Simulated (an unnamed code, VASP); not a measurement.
# EuS: VASP beside the unnamed code

Wanted: the spread between two codes on one cell, functional and k mesh. The cell comes out of the VASP series on this material, whose earlier steps may have relaxed, scaled or displaced it; both programs get it as it stands.

Program: the unnamed code. Level of theory: plane waves, with VASP 6.6.1 beside it; relaxation of cell and atoms at PBEsol with D3(BJ). Results are calculated unless marked as measured.

### Step 1. The starting structure

It takes space group Fm-3m (No. 225, cubic). The conventional cell has a = 5.633 Å, b = 5.633 Å, c = 5.633 Å, α = 90.00°, β = 90.00°, γ = 90.00°. Eu has 6 S at 2.82 Å nearest. S has 6 Eu at 2.82 Å nearest. Farther neighbours and most contacts between anions are not listed.

As a file:

```cif
data_structure
_symmetry_space_group_name_H-M 'Fm-3m'
_symmetry_Int_Tables_number 225
_cell_length_a 5.6326
_cell_length_b 5.6326
_cell_length_c 5.6326
_cell_angle_alpha 90.000
_cell_angle_beta 90.000
_cell_angle_gamma 90.000
_cell_volume 178.70
loop_
_atom_site_label
_atom_site_type_symbol
_atom_site_symmetry_multiplicity
_atom_site_Wyckoff_symbol
_atom_site_fract_x
_atom_site_fract_y
_atom_site_fract_z
_atom_site_occupancy
Eu1 Eu 4 a 0.00000 0.00000 0.00000 1
S1 S 4 b 0.50000 0.00000 0.00000 1
```

### Step 2. VASP: relaxation of cell and atoms, PBEsol with D3(BJ)

The relaxed volume is the usual yardstick between codes: its relative difference is about their pressure difference at one cell divided by the bulk modulus.

Lines of VASP's logs that name or quote its potential files are left out.

INCAR

```
SYSTEM = EuS
PREC = Accurate
ENCUT = 450
EDIFF = 1E-06
NELM = 150
ISMEAR = 0
SIGMA = 0.05
LREAL = .FALSE.
ALGO = Normal
GGA = PS
IVDW = 12
NBANDS = 23
ISPIN = 2
MAGMOM = 7 0
LASPH = .TRUE.
LMAXMIX = 6
AMIX = 0.2
BMIX = 1E-04
AMIX_MAG = 0.8
BMIX_MAG = 1E-04
LORBIT = 11
LWAVE = .FALSE.
LCHARG = .FALSE.
KPAR = 4
IBRION = 2
NSW = 50
ISIF = 3
EDIFFG = -0.006
```

POSCAR

```
EuS
1.0
    0.0000000000      2.8163041052      2.8163041052
    2.8163041052      0.0000000000      2.8163041052
    2.8163041052      2.8163041052      0.0000000000
Eu S
1 1
Direct
    0.0000000000      0.0000000000      0.0000000000
    0.5000000000      0.5000000000      0.5000000000
```

KPOINTS

```
Automatic mesh
0
Gamma
10 10 10
0 0 0
```

The projector-augmented-wave data sets are Eu and S (PBE family, release 64).

The run is started by

```console
> mpirun -np 4 vasp_std
```

Numbers of over 12 decimals in the logs are rounded to 6 here.

What it wrote:

```text
[banner, memory and clock lines left out]
running    4 mpi-ranks, on    1 nodes
 distrk:  each k-point on    1 cores,    4 groups
 distr:  one band on    1 cores,    1 groups

 POSCAR found type information on POSCAR EuS
 POSCAR found :  2 types and       2 ions
|                                                                             |
|               ----> ADVICE to this user running VASP <----                  |
|                                                                             |
|     You enforced a specific xc type in the INCAR file but a different       |
|     [... a line on the potential file left out ...]
|     I HOPE YOU KNOW WHAT YOU ARE DOING!                                     |
|                                                                             |

 LDA part: xc-table for (Slater+PW92), standard interpolation
 POSCAR, INCAR and KPOINTS ok, starting setup
 FFT: planning ... GRIDC
 FFT: planning ... GRID_SOFT
 FFT: planning ... GRID
 WAVECAR not read
 entering main loop
       N       E                     dE             d eps       ncg     rms          rms(c)
DAV:   1     0.124287959806E+03    0.12429E+03   -0.79257E+03  6080   0.381E+03
DAV:   2    -0.108370376596E+01   -0.12537E+03   -0.11152E+03  6035   0.357E+02
DAV:   3    -0.159423550894E+02   -0.14859E+02   -0.14525E+02  6134   0.914E+01
DAV:   4    -0.181651303946E+02   -0.22228E+01   -0.21999E+01  8232   0.201E+01
DAV:   5    -0.182313690581E+02   -0.66239E-01   -0.66190E-01  6818   0.523E+00    0.345E+01
DAV:   6    -0.205630343213E+02   -0.23317E+01   -0.13792E+00  5980   0.191E+01    0.232E+01
DAV:   7    -0.205854957640E+02   -0.22461E-01   -0.11232E+00  6441   0.162E+01    0.164E+01
DAV:   8    -0.205649796065E+02    0.20516E-01   -0.13793E-01  7444   0.566E+00    0.127E+01
DAV:   9    -0.205700985438E+02   -0.51189E-02   -0.48646E-02  7356   0.241E+00    0.126E+00
DAV:  10    -0.205643538253E+02    0.57447E-02   -0.14402E-02  6526   0.110E+00    0.115E+00
DAV:  11    -0.205633848086E+02    0.96902E-03   -0.39906E-03  7266   0.549E-01    0.524E-01
DAV:  12    -0.205633091102E+02    0.75698E-04   -0.53750E-04  6790   0.267E-01    0.342E-01
DAV:  13    -0.205632512784E+02    0.57832E-04   -0.46676E-04  7577   0.333E-01    0.156E-01
DAV:  14    -0.205632457556E+02    0.55229E-05   -0.23541E-04  6770   0.215E-01    0.636E-02
DAV:  15    -0.205632410295E+02    0.47261E-05   -0.21890E-05  7339   0.620E-02    0.420E-02
DAV:  16    -0.205632414340E+02   -0.40455E-06   -0.13541E-06  5517   0.110E-02
   1 F= -.21366469E+02 E0= -.21365515E+02  d E =-.213665E+02  mag=     6.8757
[...]
2 F= -.21366631E+02 E0= -.21365706E+02  d E =-.162646E-03  mag=     6.8671
[...]
3 F= -.21366668E+02 E0= -.21365732E+02  d E =-.199181E-03  mag=     6.8697
[...]
4 F= -.21366661E+02 E0= -.21365729E+02  d E =-.192326E-03  mag=     6.8687
 curvature:  -0.19 expect dE=-0.138E-04 dE for cont linesearch -0.138E-04
 ZBRENT: bisectioning
 opt :   0.9127  next Energy=   -21.366679 (dE=-0.210E-03)
 bond charge predicted
       N       E                     dE             d eps       ncg     rms          rms(c)
DAV:   1    -0.205587946075E+02    0.12916E-03   -0.19705E-03  5885   0.540E-01    0.255E-01
DAV:   2    -0.205585490114E+02    0.24560E-03   -0.38965E-03  5112   0.101E+00    0.248E-01
DAV:   3    -0.205584413828E+02    0.10763E-03   -0.57550E-04  5187   0.401E-01    0.585E-02
DAV:   4    -0.205584354623E+02    0.59204E-05   -0.19853E-05  7833   0.310E-02    0.345E-02
DAV:   5    -0.205584334657E+02    0.19967E-05   -0.34698E-06  6667   0.961E-03    0.235E-02
DAV:   6    -0.205584325692E+02    0.89650E-06   -0.30934E-06  4978   0.937E-03
   5 F= -.21366648E+02 E0= -.21365719E+02  d E =-.179558E-03  mag=     6.8678
 curvature:  -0.25 expect dE=-0.947E-07 dE for cont linesearch -0.947E-07
 trial: gam=-0.02495 g(F)=  0.151E-61 g(S)=  0.384E-06 ort = 0.150E-04 (trialstep = 0.983E+00)
 search vector abs. value=  0.352E-09
 reached required accuracy - stopping structural energy minimisation
```

Parts of OUTCAR (step 2):

```text
ion  position               nearest neighbor table
   1  0.000  0.000  0.000-   2 2.82   2 2.82   2 2.82   2 2.82   2 2.82   2 2.82
   2  0.500  0.500  0.500-   1 2.82   1 2.82   1 2.82   1 2.82   1 2.82   1 2.82

  LATTYP: Found a face centered cubic cell.
 ALAT       =     5.6326082104

 Subroutine GETGRP returns: Found 48 space group operations
 (whereof 48 operations were pure point group operations)

The static configuration has the point symmetry O_h .

 Found     47 irreducible k-points:

   k-points           NKPTS =     47   k-points in BZ     NKDIM =     47   number of bands    NBANDS=     23

   dimension x,y,z NGX =    28 NGY =   28 NGZ =   28
   dimension x,y,z NGXF=    56 NGYF=   56 NGZF=   56

   ENCUT  =  450.0 eV  33.07 Ry    5.75 a.u.   6.89  6.89  6.89*2*pi/ulx,y,z

   NELECT =      23.0000    total number of electrons

 k-points in reciprocal lattice and weights: Automatic mesh
   0.00000000  0.00000000  0.00000000       0.001
   0.10000000  0.00000000  0.00000000       0.008
   0.20000000  0.00000000  0.00000000       0.008
   0.30000000  0.00000000  0.00000000       0.008
   0.40000000  0.00000000  0.00000000       0.008
   0.50000000  0.00000000  0.00000000       0.004
   0.10000000  0.10000000  0.00000000       0.006
   0.20000000  0.10000000  0.00000000       0.024
   0.30000000  0.10000000  0.00000000       0.024
[...]
-0.30000000  0.40000000  0.20000000       0.024
  -0.30000000  0.50000000  0.20000000       0.012

 Edisp (eV)   -0.80774

 average (electrostatic) potential at core
       1 -37.5280       2 -86.7963

 E-fermi :   5.1472

 spin component 1
 k-point     1 :       0.0000    0.0000    0.0000
  band No.  band energies     occupation
    ...
      8       2.3745      1.00000
      9       4.6779      1.00000
     10       4.9045      1.00000
     11       4.9045      1.00000
     12       4.9045      1.00000
     13       5.4151      0.00000
     14       5.4151      0.00000
     15       5.4151      0.00000
     16       6.0809      0.00000
     17       6.0809      0.00000
    ...

 k-point     2 :       0.1000    0.0000    0.0000
  band No.  band energies     occupation
    ...
      8       2.1958      1.00000
      9       4.6617      1.00000
     10       4.8698      1.00000
     11       4.8698      1.00000
     12       4.9050      1.00000
     13       5.1617      0.34060
     14       5.2169      0.02427
     15       5.2169      0.02427
     16       6.3144      0.00000
     17       6.3414      0.00000
    ...

 k-point     3 :       0.2000    0.0000    0.0000
  band No.  band energies     occupation
    ...
     11       4.8061      1.00000
     12       4.9066      1.00000
     13       4.9718      1.00000
     14       5.0033      0.99998
     15       5.0033      0.99998
     16       6.6237      0.00000
     17       6.9492      0.00000
     18       6.9492      0.00000
     19       8.8336      0.00000
     20       8.8802      0.00000
    ...

 k-point     4 :       0.3000    0.0000    0.0000
  band No.  band energies     occupation
    ...
     11       4.7547      1.00000
     12       4.8948      1.00000
     13       4.8948      1.00000
     14       4.9086      1.00000
     15       4.9090      1.00000
     16       7.0904      0.00000
     17       7.8176      0.00000
     18       7.8176      0.00000
     19       9.8938      0.00000
     20      10.3814      0.00000
    ...

 k-point     5 :       0.4000    0.0000    0.0000
  band No.  band energies     occupation
    ...
     11       4.7248      1.00000
     12       4.8480      1.00000
     13       4.8480      1.00000
     14       4.8949      1.00000
     15       4.9101      1.00000
     16       7.8143      0.00000
     17       8.8004      0.00000
     18       8.8004      0.00000
     19       9.8217      0.00000
     20      11.8656      0.00000
    ...

 k-point     6 :       0.5000    0.0000    0.0000
  band No.  band energies     occupation
    ...
     11       4.7150      1.00000
     12       4.8347      1.00000
     13       4.8347      1.00000
     14       4.8942      1.00000
     15       4.9107      1.00000
     16       8.6441      0.00000
     17       9.0041      0.00000
     18       9.3556      0.00000
     19       9.3556      0.00000
     20      12.5846      0.00000
    ...

 Edisp (eV)   -0.80822

  Total      -0.00230    -0.00230    -0.00230    -0.00000    -0.00000    -0.00000
  in kB      -0.08310    -0.08310    -0.08310    -0.00000    -0.00000    -0.00000
  external pressure =       -0.08 kB  Pullay stress =        0.00 kB

  energy-cutoff  :      450.00
  volume of cell :       44.41
      direct lattice vectors                 reciprocal lattice vectors
    -0.000000000  2.810727064  2.810727064    -0.177889916  0.177889916  0.177889916
     2.810727064  0.000000000  2.810727064     0.177889916 -0.177889916  0.177889916
     2.810727064  2.810727064  0.000000000     0.177889916  0.177889916 -0.177889916

 POSITION                                       TOTAL-FORCE (eV/Angst)
 -----------------------------------------------------------------------------------
     -0.00000      0.00000      0.00000         0.000000      0.000000     -0.000000
      2.81073      2.81073      2.81073         0.000000     -0.000000      0.000000
 -----------------------------------------------------------------------------------
    total drift:                                0.000000      0.000000      0.000000

  FREE ENERGIE OF THE ION-ELECTRON SYSTEM (eV)
  ---------------------------------------------------
  free  energy   TOTEN  =       -21.3666483190 eV

  energy  without entropy=      -21.3647900978  energy(sigma->0) =      -21.36571921

 reached required accuracy - stopping structural energy minimisation

 total charge
# of ion       s       p       d       f       tot
--------------------------------------------------
    1        2.032   5.732   0.451   6.555  14.770
    2        1.315   2.453   0.000   0.000   3.767
--------------------------------------------------
tot          3.347   8.185   0.451   6.555  18.537

 magnetization (x)
# of ion       s       p       d       f       tot
--------------------------------------------------
    1       -0.011  -0.097   0.112   6.502   6.507
    2       -0.009  -0.072   0.000   0.000  -0.081
--------------------------------------------------
tot         -0.020  -0.169   0.112   6.502   6.426

[... 6 further parts left out ...]
```

Without U or exact exchange the f electrons of Eu come out too delocalised, which can shrink the cell and pin f bands at the Fermi level.

(Part 1 of 2 ends here.)

[Lines on the potential files, build, host, timing and source positions are cut from VASP's logs without a mark.]

[Logs are printed without paths, hosts, clocks, repeated set-up lines and the standing remarks that a program may print on its own settings, such as how far it seeks lower states.]

[Hosts, paths, dates, database ids (printed as entryN), source tags and the programs' standing remarks are cut or masked in the printed files.]
